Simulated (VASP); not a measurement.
# ScBPd3 (Pm-3m) in VASP: notebook

ScBPd3 is run at these levels: PBEsol; tasks: single point.

All numbers are computed with VASP 6.6.1; they aren't measurements. Logs are shortened: lines on timing, memory, paths and dates and some standing lists are left out, and cuts for length are marked.

## (1) The cell of the first run

It takes space group Pm-3m (No. 221, cubic). Conventional cell: a = 4.152 Å, b = 4.152 Å, c = 4.152 Å, α = 90.00°, β = 90.00°, γ = 90.00°. Sc (site symmetry m-3m) has 12 Pd at 2.94 Å and 8 B at 3.60 Å within 3.9 Å. B (site symmetry m-3m) has 6 Pd at 2.08 Å within 2.7 Å. Pd (site symmetry 4/mmm) has 2 B at 2.08 Å within 2.7 Å.

## (2) Single point, PBEsol

The input, INCAR:

```
SYSTEM = ScBPd3
ALGO = Normal
EDIFF = 1E-6
ENCUT = 500
GGA = PS
GGA_COMPAT = .FALSE.
ISIF = 2
ISMEAR = 0
LASPH = .TRUE.
LCHARG = .FALSE.
LREAL = .FALSE.
LWAVE = .FALSE.
NBANDS = 30
NELM = 120
PREC = Accurate
SIGMA = 0.05
```

The input, KPOINTS:

```
k-points
0
G
  10 10 10
  0 0 0
```

The input, POSCAR:

```
ScBPd3
1.0
    4.1521285365      0.0000000000      0.0000000000
    0.0000000000      4.1521285365      0.0000000000
    0.0000000000      0.0000000000      4.1521285365
Sc B Pd
1 1 3
Direct
    0.0000000000      0.0000000000      0.0000000000
    0.5000000000      0.5000000000      0.5000000000
    0.0000000000      0.5000000000      0.5000000000
    0.5000000000      0.5000000000      0.0000000000
    0.5000000000      0.0000000000      0.5000000000
```

Potentials or basis: VASP PAW PBE potentials, release 64 (Sc_sv, B, Pd).

Run with:

```
> cat potpaw_PBE.64/Sc_sv/POTCAR potpaw_PBE.64/B/POTCAR potpaw_PBE.64/Pd/POTCAR > POTCAR
> mpirun -np 1 vasp_std > vasp.out
```

OUTCAR:

```text
SYSTEM = ScBPd3
   EDIFF = 1E-6
   ENCUT = 500
   GGA = PS
   ISIF = 2
   ISMEAR = 0
   LASPH = .TRUE.
   LREAL = .FALSE.
   NELM = 120
   PREC = Accurate

 ion  position               nearest neighbor table
   1  0.000  0.000  0.000-   3 2.94   4 2.94   5 2.94   3 2.94   5 2.94   3 2.94   4 2.94   3 2.94
                             4 2.94   5 2.94   5 2.94   4 2.94
   2  0.500  0.500  0.500-   3 2.08   4 2.08   5 2.08   4 2.08   5 2.08   3 2.08
   3  0.000  0.500  0.500-   2 2.08   2 2.08   4 2.94   5 2.94   1 2.94   4 2.94   1 2.94   5 2.94
                             1 2.94   1 2.94   4 2.94   5 2.94   4 2.94   5 2.94
   4  0.500  0.500  0.000-   2 2.08   2 2.08   3 2.94   5 2.94   1 2.94   3 2.94   5 2.94   1 2.94
                             5 2.94   5 2.94   1 2.94   3 2.94   3 2.94   1 2.94
   5  0.500  0.000  0.500-   2 2.08   2 2.08   3 2.94   4 2.94   1 2.94   4 2.94   1 2.94   3 2.94
                             4 2.94   4 2.94   1 2.94   3 2.94   1 2.94   3 2.94

  LATTYP: Found a simple cubic cell.
 ALAT       =     4.1521285365

  Lattice vectors:

 A1 = (   4.1521285365,   0.0000000000,   0.0000000000)
 A2 = (   0.0000000000,   4.1521285365,   0.0000000000)
 A3 = (   0.0000000000,   0.0000000000,   4.1521285365)

Analysis of symmetry for initial positions (statically):
=====================================================================
 Subroutine PRICEL returns:
 Original cell was already a primitive cell.

 Routine SETGRP: Setting up the symmetry group for a
 simple cubic supercell.

 Subroutine GETGRP returns: Found 48 space group operations
 (whereof 48 operations were pure point group operations)
 out of a pool of 48 trial point group operations.

The static configuration has the point symmetry O_h .

Analysis of symmetry for dynamics (positions and initial velocities):
=====================================================================
 Subroutine PRICEL returns:
 Original cell was already a primitive cell.

 Routine SETGRP: Setting up the symmetry group for a
 simple cubic supercell.

 Subroutine GETGRP returns: Found 48 space group operations
 (whereof 48 operations were pure point group operations)
 out of a pool of 48 trial point group operations.

The dynamic configuration has the point symmetry O_h .

 Subroutine INISYM returns: Found 48 space group operations
 (whereof 48 operations are pure point group operations),
 and found     1 'primitive' translations

----------------------------------------------------------------------------------------

                                     Primitive cell

  volume of cell :      71.5834

  direct lattice vectors                    reciprocal lattice vectors
     4.152128537  0.000000000  0.000000000     0.240840328  0.000000000  0.000000000
     0.000000000  4.152128537  0.000000000     0.000000000  0.240840328  0.000000000
     0.000000000  0.000000000  4.152128537     0.000000000  0.000000000  0.240840328

  length of vectors
     4.152128537  4.152128537  4.152128537     0.240840328  0.240840328  0.240840328

  position of ions in fractional coordinates (direct lattice)
     0.000000000  0.000000000  0.000000000
     0.500000000  0.500000000  0.500000000
     0.000000000  0.500000000  0.500000000
     0.500000000  0.500000000  0.000000000
     0.500000000  0.000000000  0.500000000

  ion indices of the primitive-cell ions
   primitive index   ion index
                 1           1
                 2           2
                 3           3
                 4           4
                 5           5

----------------------------------------------------------------------------------------

 KPOINTS: k-points

Automatic generation of k-mesh.
 Grid dimensions read from file:
 generate k-points for:   10   10   10

 Generating k-lattice:

  Cartesian coordinates                     Fractional coordinates (reciprocal lattice)
     0.024084033  0.000000000  0.000000000     0.100000000  0.000000000  0.000000000
     0.000000000  0.024084033  0.000000000     0.000000000  0.100000000  0.000000000
     0.000000000  0.000000000  0.024084033     0.000000000  0.000000000  0.100000000

  Length of vectors
     0.024084033  0.024084033  0.024084033

  Shift w.r.t. Gamma in fractional coordinates (k-lattice)
     0.000000000  0.000000000  0.000000000

 Subroutine IBZKPT returns following result:
 ===========================================

 Found     56 irreducible k-points:

 Following reciprocal coordinates:
            Coordinates               Weight
  0.000000  0.000000  0.000000      1.000000
  0.100000  0.000000  0.000000      6.000000
  0.200000  0.000000  0.000000      6.000000
  0.300000  0.000000  0.000000      6.000000
  0.400000  0.000000  0.000000      6.000000
  0.500000  0.000000  0.000000      3.000000
[... 16 lines left out ...]
  0.200000  0.100000  0.100000     24.000000
  0.300000  0.100000  0.100000     24.000000
 [... further k-points ...]
   k-points           NKPTS =     56   k-points in BZ     NKDIM =     56   number of bands    NBANDS=     30
   number of dos      NEDOS =    301   number of ions     NIONS =      5
   total plane-waves  NPLWV =  27000
   dimension x,y,z NGX =    30 NGY =   30 NGZ =   30
   dimension x,y,z NGXF=    60 NGYF=   60 NGZF=   60
   ions per type =               1   1   3
   NGX,Y,Z   is equivalent  to a cutoff of  12.01, 12.01, 12.01 a.u.
   NGXF,Y,Z  is equivalent  to a cutoff of  24.02, 24.02, 24.02 a.u.
 SYSTEM =  ScBPd3
   PREC   = accura    normal or accurate (medium, high low for compatibility)
   ISTART =      0    job   : 0-new  1-cont  2-samecut
   ICHARG =      2    charge: 1-file 2-atom 10-const
   ISPIN  =      1    spin polarized calculation?
   LNONCOLLINEAR =      F non collinear calculations
   LSORBIT =      F    spin-orbit coupling
   LASPH  =      T    aspherical Exc in radial PAW
   ENCUT  =  500.0 eV  36.75 Ry    6.06 a.u.   7.57  7.57  7.57*2*pi/ulx,y,z
   NELM   =    120;   NELMIN=  2; NELMDL= -5     # of ELM steps
   EDIFF  = 0.1E-05   stopping-criterion for ELM
   LREAL  =      F    real-space projection
   EDIFFG = 0.1E-04   stopping-criterion for IOM
   NSW    =      0    number of steps for IOM
   IBRION =     -1    ionic relax: 0-MD 1-quasi-New 2-CG
   NFREE  =      0    steps in history (QN), initial steepest desc. (CG)
   ISIF   =      2    stress and relaxation
   ISYM   =      2    0-nonsym 1-usesym 2-fastsym
   POTIM  = 0.5000    time-step for ionic-motion
   TEBEG  =    0.0;   TEEND  =   0.0 temperature during run
   PSTRESS=    0.0 pullay stress
   NELECT =      44.0000    total number of electrons
   NUPDOWN=      -1.0000    fix difference up-down
   EMIN   =  10.00;   EMAX   =-10.00  energy-range for DOS
   EFERMI =   0.00;   METHOD = LEGACY
   ISMEAR =     0;   SIGMA  =   0.05  broadening in eV -4-tet -1-fermi 0-gaus
   EFERMI_NEDOS =   21; number of points for ismear=-14 and -15
   IALGO  =     38    algorithm
   IMIX   =      4    mixing-type and parameters
     AMIX     =   0.40;   BMIX     =  1.00
     AMIX_MAG =   1.60;   BMIX_MAG =  1.00
  volume/ion in A,a.u.               =      14.32        96.61
  Fermi-wavevector in a.u.,A,eV,Ry     =   1.391943  2.630392 26.361378  1.937507
  Thomas-Fermi vector in A             =   2.515734
   LORBIT       =      0    0 simple, 1 ext, 2 COOP (PROOUT), +10 PAW based schemes
   GGA     = PS    functional components
   LHFCALC =     F    Hartree Fock is set to
   AEXX    =    0.0000 exact exchange contribution
   IVDW    =     0    specifies the selected vdW correction
   LEPSILON=     F    determine dielectric tensor
   LRPA    =     F    only Hartree local field effects (RPA)
 non-spin polarized calculation
 Gauss-broadening in eV      SIGMA  =   0.05
  energy-cutoff  :      500.00
  volume of cell :       71.58
 maximum number of plane-waves:      1856
   NGX = 15   NGY = 15   NGZ = 15

 number of electron      44.0000016 magnetization

 Free energy of the ion-electron system (eV)
  ---------------------------------------------------
  ext. energy  EPLUGINS =         0.00000000
  ---------------------------------------------------
  free energy    TOTEN  =       -34.30851176 eV

  energy without entropy =      -34.30427254  energy(sigma->0) =      -34.30639215

 E-fermi :   8.8388     XC(G=0): -12.4944

 val. band max:        8.8235788213   @ k =   0.3000   0.1000   0.1000
 cond. band min:       8.8485618630   @ k =   0.5000   0.4000   0.0000
 fundamental gap:      0.0249830417
 Fermi energy:         8.8387884427

 k-point     1 :       0.0000    0.0000    0.0000
  band No.  band energies     occupation
      1     -41.6113      2.00000
      2     -20.2813      2.00000
      3     -20.2813      2.00000
      4     -20.2813      2.00000
      5      -2.1717      2.00000
      6       2.3429      2.00000
[... 22 lines left out ...]
     29      14.6596      0.00000
     30      14.6596      0.00000

 k-point     2 :       0.1000    0.0000    0.0000
  band No.  band energies     occupation
      1     -41.6112      2.00000
      2     -20.2835      2.00000
      3     -20.2815      2.00000
      4     -20.2815      2.00000
      5      -2.0968      2.00000
      6       2.4230      2.00000
[... 22 lines left out ...]
     29      14.3474      0.00000
     30      14.7991      0.00000

 k-point     3 :       0.2000    0.0000    0.0000
  band No.  band energies     occupation
      1     -41.6109      2.00000
      2     -20.2892      2.00000
      3     -20.2819      2.00000
      4     -20.2819      2.00000
      5      -1.8832      2.00000
      6       2.6523      2.00000
[... 22 lines left out ...]
     29      14.0960      0.00000
     30      15.0925      0.00000

 k-point     4 :       0.3000    0.0000    0.0000
  band No.  band energies     occupation
      1     -41.6106      2.00000
      2     -20.2962      2.00000
      3     -20.2825      2.00000
      4     -20.2825      2.00000
      5      -1.5715      2.00000
      6       2.9747      2.00000
[... 22 lines left out ...]
     29      14.1240      0.00000
     30      15.0247      0.00000

 k-point     5 :       0.4000    0.0000    0.0000
  band No.  band energies     occupation
      1     -41.6103      2.00000
      2     -20.3019      2.00000
      3     -20.2830      2.00000
      4     -20.2830      2.00000
      5      -1.2576      2.00000
      6       2.8372      2.00000
[... 22 lines left out ...]
     29      14.3117      0.00000
     30      14.8437      0.00000
[... 526 lines left out ...]
     29      11.7811      0.00000
     30      15.9398      0.00000

 k-point    22 :       0.1000    0.1000    0.1000
  band No.  band energies     occupation
      1     -41.6110      2.00000
      2     -20.2848      2.00000
      3     -20.2832      2.00000
      4     -20.2832      2.00000
      5      -1.9481      2.00000
      6       2.5800      2.00000
[... 22 lines left out ...]
     29      14.3667      0.00000
     30      14.6486      0.00000

 k-point    23 :       0.2000    0.1000    0.1000
  band No.  band energies     occupation
      1     -41.6107      2.00000
      2     -20.2894      2.00000
      3     -20.2843      2.00000
      4     -20.2835      2.00000
      5      -1.7362      2.00000
      6       2.8009      2.00000
[... 22 lines left out ...]
     29      14.0963      0.00000
     30      14.7787      0.00000

 k-point    24 :       0.3000    0.1000    0.1000
  band No.  band energies     occupation
      1     -41.6104      2.00000
      2     -20.2959      2.00000
      3     -20.2848      2.00000
      4     -20.2838      2.00000
      5      -1.4253      2.00000
      6       3.0640      2.00000
[... 22 lines left out ...]
     29      13.9515      0.00000
     30      14.7991      0.00000

 [... further k-points ...]

------------------------ aborting loop because EDIFF is reached ----------------------------------------

  FORCE on cell =-STRESS in cart. coord.  units (eV):
  Direction    XX          YY          ZZ          XY          YZ          ZX
  --------------------------------------------------------------------------------------
  -------------------------------------------------------------------------------------
  Total        1.2807765      1.2807765      1.2807765     -0.0000000      0.0000000     -0.0000000
  in kB       28.6662947     28.6662947     28.6662947     -0.0000000      0.0000000     -0.0000000
  external PRESSURE =      28.6662947 kB  Pullay stress =       0.0000000 kB

 VOLUME and BASIS-vectors are now :
 -----------------------------------------------------------------------------
  energy-cutoff  :      500.00
  volume of cell :       71.58
      direct lattice vectors                 reciprocal lattice vectors
     4.152128537  0.000000000  0.000000000     0.240840328  0.000000000  0.000000000
     0.000000000  4.152128537  0.000000000     0.000000000  0.240840328  0.000000000
     0.000000000  0.000000000  4.152128537     0.000000000  0.000000000  0.240840328

 POSITION                                       TOTAL-FORCE (eV/Angst)
 -----------------------------------------------------------------------------------
      0.00000      0.00000      0.00000         0.000000      0.000000      0.000000
      2.07606      2.07606      2.07606         0.000000      0.000000      0.000000
      0.00000      2.07606      2.07606         0.000000      0.000000      0.000000
      2.07606      2.07606      0.00000         0.000000      0.000000      0.000000
      2.07606      0.00000      2.07606         0.000000      0.000000      0.000000
 -----------------------------------------------------------------------------------
    total drift:                                0.000000      0.000000     -0.000000

  FREE ENERGIE OF THE ION-ELECTRON SYSTEM (eV)
  ---------------------------------------------------
  free  energy   TOTEN  =       -34.3085117628 eV

  energy  without entropy=      -34.3042725431  energy(sigma->0) =      -34.30639215
```

Run time: 86 s. Hardware: 1 thread of Intel Xeon 8259CL, shared host; peak memory 0.25 GiB.

Results:

```
Free energy            : -34.3085 eV
Pressure               : 2.9 GPa
Band gap on the k mesh : zero (bands 22 and 23 overlap by 1.82 eV)
```

Caveat: the PAW data sets were made with another functional, which shifts forces and pressure a little.

[end of part 1 of 2]

The gap in the log of VASP goes by the Fermi energy; the results here count the filled bands.